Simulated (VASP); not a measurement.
# CdSnTe2 (R-3m) in VASP: settings compared

CdSnTe2 is run at these levels: PBEsol+D3(BJ), LDA; tasks: single point.

Everything below comes from runs of VASP 6.6.1. Logs are shortened: lines on timing, memory, paths and dates and some standing lists are left out, and cuts for length are marked.

**1. The cell of the first run**

The structure is trigonal, space group R-3m (No. 166). Conventional cell: a = 4.325 Å, b = 4.325 Å, c = 20.519 Å, α = 90.00°, β = 90.00°, γ = 120.00°. Within 3.9 Å of Cd (site symmetry -3m) lie 6 Te at 2.97 Å. Within 4.4 Å of Sn (site symmetry -3m) lie 6 Te at 3.08 Å and 6 Cd at 4.23 Å and 6 Sn at 4.33 Å. Within 3.9 Å of Te (site symmetry 3m) lie 3 Cd at 2.97 Å and 3 Sn at 3.08 Å.

**2. Single point, PBEsol+D3(BJ)**

INCAR

```
SYSTEM = CdSnTe2
PREC     = Accurate       ! precision mode
ENCUT    = 500            ! plane-wave cutoff, eV
EDIFF    = 1E-6           ! SCF threshold, eV
ISMEAR   = -1             ! smearing method
SIGMA    = 0.05           ! smearing width, eV
LREAL    = .FALSE.        ! projectors in reciprocal space
LASPH    = .TRUE.         ! aspherical terms in the spheres
NELM     = 120            ! most SCF steps
ALGO     = Normal         ! electronic algorithm
ISIF     = 2              ! what is computed and relaxed
LWAVE    = .FALSE.        ! write WAVECAR
LCHARG   = .FALSE.        ! write CHGCAR
GGA      = PS             ! functional
IVDW     = 12             ! dispersion correction
NBANDS   = 27             ! bands
GGA_COMPAT= .FALSE.
```

KPOINTS

```
regular mesh
0
G
  6 6 6
  0 0 0
```

POSCAR

```
CdSnTe2
1.0
    2.1625063866      1.2485236444      6.8397554733
   -2.1625063866      1.2485236444      6.8397554733
    0.0000000000     -2.4970472889      6.8397554733
Cd Sn Te
1 1 2
Direct
    0.0000000000      0.0000000000      0.0000000000
    0.5000000000      0.5000000000      0.5000000000
    0.7454152079      0.7454152079      0.7454152079
    0.2545847921      0.2545847921      0.2545847921
```

Potentials or basis: VASP PAW PBE potentials, release 64 (Cd, Sn_d, Te).

Launch:

```bash
$ cat potpaw_PBE.64/Cd/POTCAR potpaw_PBE.64/Sn_d/POTCAR potpaw_PBE.64/Te/POTCAR > POTCAR
$ mpirun -np 1 vasp_std > vasp.out
```

OUTCAR:

```text
SYSTEM = CdSnTe2
   PREC = Accurate
   ENCUT = 500
   EDIFF = 1E-6
   ISMEAR = -1
   LREAL = .FALSE.
   LASPH = .TRUE.
   NELM = 120
   ISIF = 2
   GGA = PS
   IVDW = 12
 IVDW          = 12

 ion  position               nearest neighbor table
   1  0.000  0.000  0.000-   3 2.97   3 2.97   4 2.97   4 2.97   3 2.97   4 2.97
   2  0.500  0.500  0.500-   4 3.08   4 3.08   3 3.08   3 3.08   4 3.08   3 3.08
   3  0.745  0.745  0.745-   1 2.97   1 2.97   1 2.97   2 3.08   2 3.08   2 3.08
   4  0.255  0.255  0.255-   1 2.97   1 2.97   1 2.97   2 3.08   2 3.08   2 3.08

  LATTYP: Found a trigonal (rhomboedric) cell.
 ALAT       =     7.2813117017
 COS(alpha) =     0.8235890465

  Lattice vectors:

 A1 = (   2.1625063866,   1.2485236444,   6.8397554733)
 A2 = (  -2.1625063866,   1.2485236444,   6.8397554733)
 A3 = (   0.0000000000,  -2.4970472889,   6.8397554733)

Analysis of symmetry for initial positions (statically):
=====================================================================
 Subroutine PRICEL returns:
 Original cell was already a primitive cell.

 Routine SETGRP: Setting up the symmetry group for a
 trigonal (rhombohedral) supercell.

 Subroutine GETGRP returns: Found 12 space group operations
 (whereof 12 operations were pure point group operations)
 out of a pool of 12 trial point group operations.

The static configuration has the point symmetry D_3d.

Analysis of symmetry for dynamics (positions and initial velocities):
=====================================================================
 Subroutine PRICEL returns:
 Original cell was already a primitive cell.

 Routine SETGRP: Setting up the symmetry group for a
 trigonal (rhombohedral) supercell.

 Subroutine GETGRP returns: Found 12 space group operations
 (whereof 12 operations were pure point group operations)
 out of a pool of 12 trial point group operations.

The dynamic configuration has the point symmetry D_3d.

 Subroutine INISYM returns: Found 12 space group operations
 (whereof 12 operations are pure point group operations),
 and found     1 'primitive' translations

----------------------------------------------------------------------------------------

                                     Primitive cell

  volume of cell :     110.8016

  direct lattice vectors                    reciprocal lattice vectors
     2.162506387  1.248523644  6.839755473     0.231213190  0.133490997  0.048734686
    -2.162506387  1.248523644  6.839755473    -0.231213190  0.133490997  0.048734686
     0.000000000 -2.497047289  6.839755473     0.000000000 -0.266981995  0.048734686

  length of vectors
     7.281311702  7.281311702  7.281311702     0.271393543  0.271393543  0.271393543

  position of ions in fractional coordinates (direct lattice)
     0.000000000  0.000000000  0.000000000
     0.500000000  0.500000000  0.500000000
     0.745415208  0.745415208  0.745415208
     0.254584792  0.254584792  0.254584792

  ion indices of the primitive-cell ions
   primitive index   ion index
                 1           1
                 2           2
                 3           3
                 4           4

----------------------------------------------------------------------------------------

 KPOINTS: regular mesh

Automatic generation of k-mesh.
 Grid dimensions read from file:
 generate k-points for:    6    6    6

 Generating k-lattice:

  Cartesian coordinates                     Fractional coordinates (reciprocal lattice)
     0.038535532  0.022248500  0.008122448     0.166666667 -0.000000000 -0.000000000
    -0.038535532  0.022248500  0.008122448    -0.000000000  0.166666667 -0.000000000
     0.000000000 -0.044496999  0.008122448     0.000000000  0.000000000  0.166666667

  Length of vectors
     0.045232257  0.045232257  0.045232257

  Shift w.r.t. Gamma in fractional coordinates (k-lattice)
     0.000000000  0.000000000  0.000000000

 Subroutine IBZKPT returns following result:
 ===========================================

 Found     32 irreducible k-points:

 Following reciprocal coordinates:
            Coordinates               Weight
  0.000000  0.000000  0.000000      1.000000
  0.166667 -0.000000 -0.000000      6.000000
  0.333333 -0.000000  0.000000      6.000000
  0.500000 -0.000000  0.000000      3.000000
  0.166667  0.166667 -0.000000      6.000000
  0.333333  0.166667  0.000000     12.000000
[... 16 lines left out ...]
  0.500000  0.500000  0.166667      6.000000
 -0.333333  0.500000  0.166667     12.000000
 [... further k-points ...]
   k-points           NKPTS =     32   k-points in BZ     NKDIM =     32   number of bands    NBANDS=     27
   number of dos      NEDOS =    301   number of ions     NIONS =      4
   total plane-waves  NPLWV = 157464
   dimension x,y,z NGX =    54 NGY =   54 NGZ =   54
   dimension x,y,z NGXF=   108 NGYF=  108 NGZF=  108
   ions per type =               1   1   2
   NGX,Y,Z   is equivalent  to a cutoff of  12.33, 12.33, 12.33 a.u.
   NGXF,Y,Z  is equivalent  to a cutoff of  24.66, 24.66, 24.66 a.u.
 SYSTEM =  CdSnTe2
   PREC   = accura    normal or accurate (medium, high low for compatibility)
   ISTART =      0    job   : 0-new  1-cont  2-samecut
   ICHARG =      2    charge: 1-file 2-atom 10-const
   ISPIN  =      1    spin polarized calculation?
   LNONCOLLINEAR =      F non collinear calculations
   LSORBIT =      F    spin-orbit coupling
   LASPH  =      T    aspherical Exc in radial PAW
   ENCUT  =  500.0 eV  36.75 Ry    6.06 a.u.  13.28 13.28 13.28*2*pi/ulx,y,z
   NELM   =    120;   NELMIN=  2; NELMDL= -5     # of ELM steps
   EDIFF  = 0.1E-05   stopping-criterion for ELM
   LREAL  =      F    real-space projection
[... 7 lines left out ...]
   TEBEG  =    0.0;   TEEND  =   0.0 temperature during run
   PSTRESS=    0.0 pullay stress
   NELECT =      38.0000    total number of electrons
   NUPDOWN=      -1.0000    fix difference up-down
   EMIN   =  10.00;   EMAX   =-10.00  energy-range for DOS
   EFERMI =   0.00;   METHOD = LEGACY
   ISMEAR =    -1;   SIGMA  =   0.05  broadening in eV -4-tet -1-fermi 0-gaus
   EFERMI_NEDOS =   21; number of points for ismear=-14 and -15
   IALGO  =     38    algorithm
   IMIX   =      4    mixing-type and parameters
     AMIX     =   0.40;   BMIX     =  1.00
     AMIX_MAG =   1.60;   BMIX_MAG =  1.00
  volume/ion in A,a.u.               =      27.70       186.93
  Fermi-wavevector in a.u.,A,eV,Ry     =   1.145919  2.165473 17.866232  1.313131
  Thomas-Fermi vector in A             =   2.282606
   LORBIT       =      0    0 simple, 1 ext, 2 COOP (PROOUT), +10 PAW based schemes
   GGA     = PS    functional components
   LHFCALC =     F    Hartree Fock is set to
   AEXX    =    0.0000 exact exchange contribution
   IVDW    =    12    specifies the selected vdW correction
   LEPSILON=     F    determine dielectric tensor
   LRPA    =     F    only Hartree local field effects (RPA)
 non-spin polarized calculation
  energy-cutoff  :      500.00
  volume of cell :      110.80
 maximum number of plane-waves:      2838
 NGX is ok and might be reduce to    54
   NGX = 27   NGY = 27   NGZ = 27

 number of electron      38.0000001 magnetization

 Free energy of the ion-electron system (eV)
  ---------------------------------------------------
  ext. energy  EPLUGINS =         0.00000000
  ---------------------------------------------------
  free energy    TOTEN  =       -13.52236501 eV

  energy without entropy =      -13.50999131  energy(sigma->0) =      -13.51617816

 E-fermi :   6.3543     XC(G=0): -10.1078

 val. band max:        6.3296502722   @ k =   0.3333   0.1667   0.1667
 cond. band min:       6.3637897927   @ k =  -0.3333   0.1667   0.1667
 fundamental gap:      0.0341395206
 Fermi energy:         6.3543323867

 k-point     1 :       0.0000    0.0000    0.0000
  band No.  band energies     occupation
      1     -15.2459      2.00000
      2     -15.2459      2.00000
      3     -15.2307      2.00000
      4     -15.2277      2.00000
      5     -15.2277      2.00000
      6      -6.5368      2.00000
[... 19 lines left out ...]
     26      11.8355      0.00000
     27      12.1174      0.00000

 k-point     2 :       0.1667   -0.0000   -0.0000
  band No.  band energies     occupation
      1     -15.2491      2.00000
      2     -15.2445      2.00000
      3     -15.2296      2.00000
      4     -15.2277      2.00000
      5     -15.2262      2.00000
      6      -6.3074      2.00000
[... 19 lines left out ...]
     26      11.5323      0.00000
     27      11.9218      0.00000

 k-point     3 :       0.3333   -0.0000    0.0000
  band No.  band energies     occupation
      1     -15.2557      2.00000
      2     -15.2428      2.00000
      3     -15.2312      2.00000
      4     -15.2237      2.00000
      5     -15.2222      2.00000
      6      -5.7211      2.00000
[... 19 lines left out ...]
     26      11.8880      0.00000
     27      12.9335      0.00000

 k-point     4 :       0.5000   -0.0000    0.0000
  band No.  band energies     occupation
      1     -15.2591      2.00000
      2     -15.2425      2.00000
      3     -15.2322      2.00000
      4     -15.2215      2.00000
      5     -15.2197      2.00000
      6      -5.2672      2.00000
[... 19 lines left out ...]
     26      12.3814      0.00000
     27      12.4206      0.00000
[... 516 lines left out ...]
      4     -15.2236      2.00000
      5     -15.2207      2.00000
      6      -5.2927      2.00000
[... 19 lines left out ...]
     26      13.3539      0.00000
     27      13.8037      0.00000

 k-point    23 :       0.5000    0.5000    0.1667
  band No.  band energies     occupation
      1     -15.2557      2.00000
      2     -15.2428      2.00000
      3     -15.2313      2.00000
      4     -15.2237      2.00000
      5     -15.2222      2.00000
      6      -5.4930      2.00000
[... 19 lines left out ...]
     26      12.8073      0.00000
     27      12.9273      0.00000

 k-point    24 :      -0.3333    0.5000    0.1667
  band No.  band energies     occupation
      1     -15.2560      2.00000
      2     -15.2451      2.00000
      3     -15.2297      2.00000
      4     -15.2236      2.00000
      5     -15.2207      2.00000
      6      -5.2096      2.00000
[... 19 lines left out ...]
     26      12.6189      0.00000
     27      12.8035      0.00000

 [... further k-points ...]

------------------------ aborting loop because EDIFF is reached ----------------------------------------

 Edisp (eV)   -1.68947

 E8    (eV) :    -1.1537

  FORCE on cell =-STRESS in cart. coord.  units (eV):
  Direction    XX          YY          ZZ          XY          YZ          ZX
  --------------------------------------------------------------------------------------
  -------------------------------------------------------------------------------------
  Total       0.12109     0.12109     0.10435     0.00000    -0.00000     0.00000
  in kB       1.75090     1.75090     1.50891     0.00000    -0.00000     0.00000
  external pressure =        1.67 kB  Pullay stress =        0.00 kB

 VOLUME and BASIS-vectors are now :
 -----------------------------------------------------------------------------
  energy-cutoff  :      500.00
  volume of cell :      110.80
      direct lattice vectors                 reciprocal lattice vectors
     2.162506387  1.248523644  6.839755473     0.231213190  0.133490997  0.048734686
    -2.162506387  1.248523644  6.839755473    -0.231213190  0.133490997  0.048734686
     0.000000000 -2.497047289  6.839755473     0.000000000 -0.266981995  0.048734686

 POSITION                                       TOTAL-FORCE (eV/Angst)
 -----------------------------------------------------------------------------------
      0.00000      0.00000      0.00000         0.000000      0.000000     -0.000000
      0.00000     -0.00000     10.25963        -0.000000      0.000000     -0.000000
      0.00000     -0.00000     15.29537         0.000000     -0.000000      0.016903
      0.00000     -0.00000      5.22389         0.000000      0.000000     -0.016903
 -----------------------------------------------------------------------------------
    total drift:                                0.000000      0.000000      0.000000

  FREE ENERGIE OF THE ION-ELECTRON SYSTEM (eV)
  ---------------------------------------------------
  free  energy   TOTEN  =       -15.2118307465 eV

  energy  without entropy=      -15.1994570420  energy(sigma->0) =      -15.20564389
```

It took 2.6 min on 1 thread of Intel Xeon Platinum 8375C at 2.90GHz (Ice Lake), shared host; peak memory 0.43 GiB.

Results:

| Quantity | Value |
| --- | --- |
| Free energy | -15.2118 eV |
| Pressure | 0.2 GPa |
| Largest force | 0.017 eV/Å |
| Band gap on the k mesh | zero (bands 19 and 20 overlap by 0.79 eV) |
| Dispersion energy per atom | -0.422 eV |

Forces in eV/Å, atoms in the order of the input:
```
Cd   0.000  0.000  0.000
Sn   0.000  0.000  0.000
Te   0.000  0.000  0.017
Te   0.000  0.000 -0.017
```

Caveat: semilocal functionals underestimate gaps, and a narrow one can read as zero; the PAW data sets were made with another functional, which shifts forces and pressure a little; spin-orbit coupling is left out, which moves the levels of the heavy elements.

**3. Single point, LDA**

This run uses another cell than the first one, of 28.10 Å³/atom.

INCAR

```
SYSTEM = CdSnTe2
ALGO = Normal
EDIFF = 1E-6
ENCUT = 500
GGA_COMPAT = .False.
ISIF = 2
ISMEAR = -1
LASPH = .True.
LCHARG = .False.
LREAL = .False.
LWAVE = .False.
NBANDS = 27
NELM = 120
PREC = Accurate
SIGMA = 0.05
```

KPOINTS

```
k-points
0
Gamma
  6 6 6
  0 0 0
```

POSCAR

```
CdSnTe2
1.0
    2.1681142676      1.2517613560      6.9037323348
   -2.1681142676      1.2517613560      6.9037323348
    0.0000000000     -2.5035227120      6.9037323348
Cd Sn Te
1 1 2
Direct
    0.0000000000      0.0000000000      0.0000000000
    0.5000000000      0.5000000000      0.5000000000
    0.7450087980      0.7450087980      0.7450087980
    0.2549912020      0.2549912020      0.2549912020
```

Potentials or basis: VASP PAW LDA potentials, release 64 (Cd, Sn_d, Te).

Launch:

```bash
$ cat potpaw_LDA.64/Cd/POTCAR potpaw_LDA.64/Sn_d/POTCAR potpaw_LDA.64/Te/POTCAR > POTCAR
$ mpirun -np 1 vasp_std > vasp.out
```

Wall time 3.1 min (1 thread of Intel Xeon Platinum 8375C at 2.90GHz (Ice Lake), shared host); peak memory 0.36 GiB.

The run converged. Its results:

* Free energy: -14.6385 eV
* Pressure: 0.2 GPa
* Largest force: 0.021 eV/Å
* Band gap on the k mesh: zero (bands 19 and 20 overlap by 0.79 eV)

Forces on the atoms (eV/Å):
```
Cd   0.000  0.000  0.000
Sn   0.000  0.000  0.000
Te   0.000  0.000  0.021
Te   0.000  0.000 -0.021
```

Levels at points of the mesh, in eV from the Fermi level:
| k point | band 15 | band 16 | band 17 | band 18 | band 19 | band 20 | band 21 | band 22 | band 23 | band 24 |
| --- | --- | --- | --- | --- | --- | --- | --- | --- | --- | --- |
| (0.00, 0.00, 0.00) | -1.60 | -1.60 | -1.48 | -1.12 | -1.12 | 1.04 | 1.46 | 1.46 | 2.65 | 5.27 |
| (0.50, 0.00, 0.00) | -3.55 | -3.44 | -2.56 | -2.49 | -1.45 | -0.56 | 3.40 | 3.64 | 3.92 | 5.45 |
| (0.50, 0.50, 0.00) | -4.01 | -3.37 | -3.21 | -1.04 | -0.98 | 1.06 | 1.60 | 1.84 | 2.72 | 2.93 |
| (0.50, 0.50, 0.50) | -1.46 | -1.46 | -1.39 | -1.39 | 0.23 | 0.73 | 2.15 | 2.15 | 3.18 | 3.79 |

Caveat: semilocal functionals underestimate gaps, and a narrow one can read as zero; spin-orbit coupling is left out, which moves the levels of the heavy elements.

The gap in the log of VASP goes by the Fermi energy; the results here count the filled bands.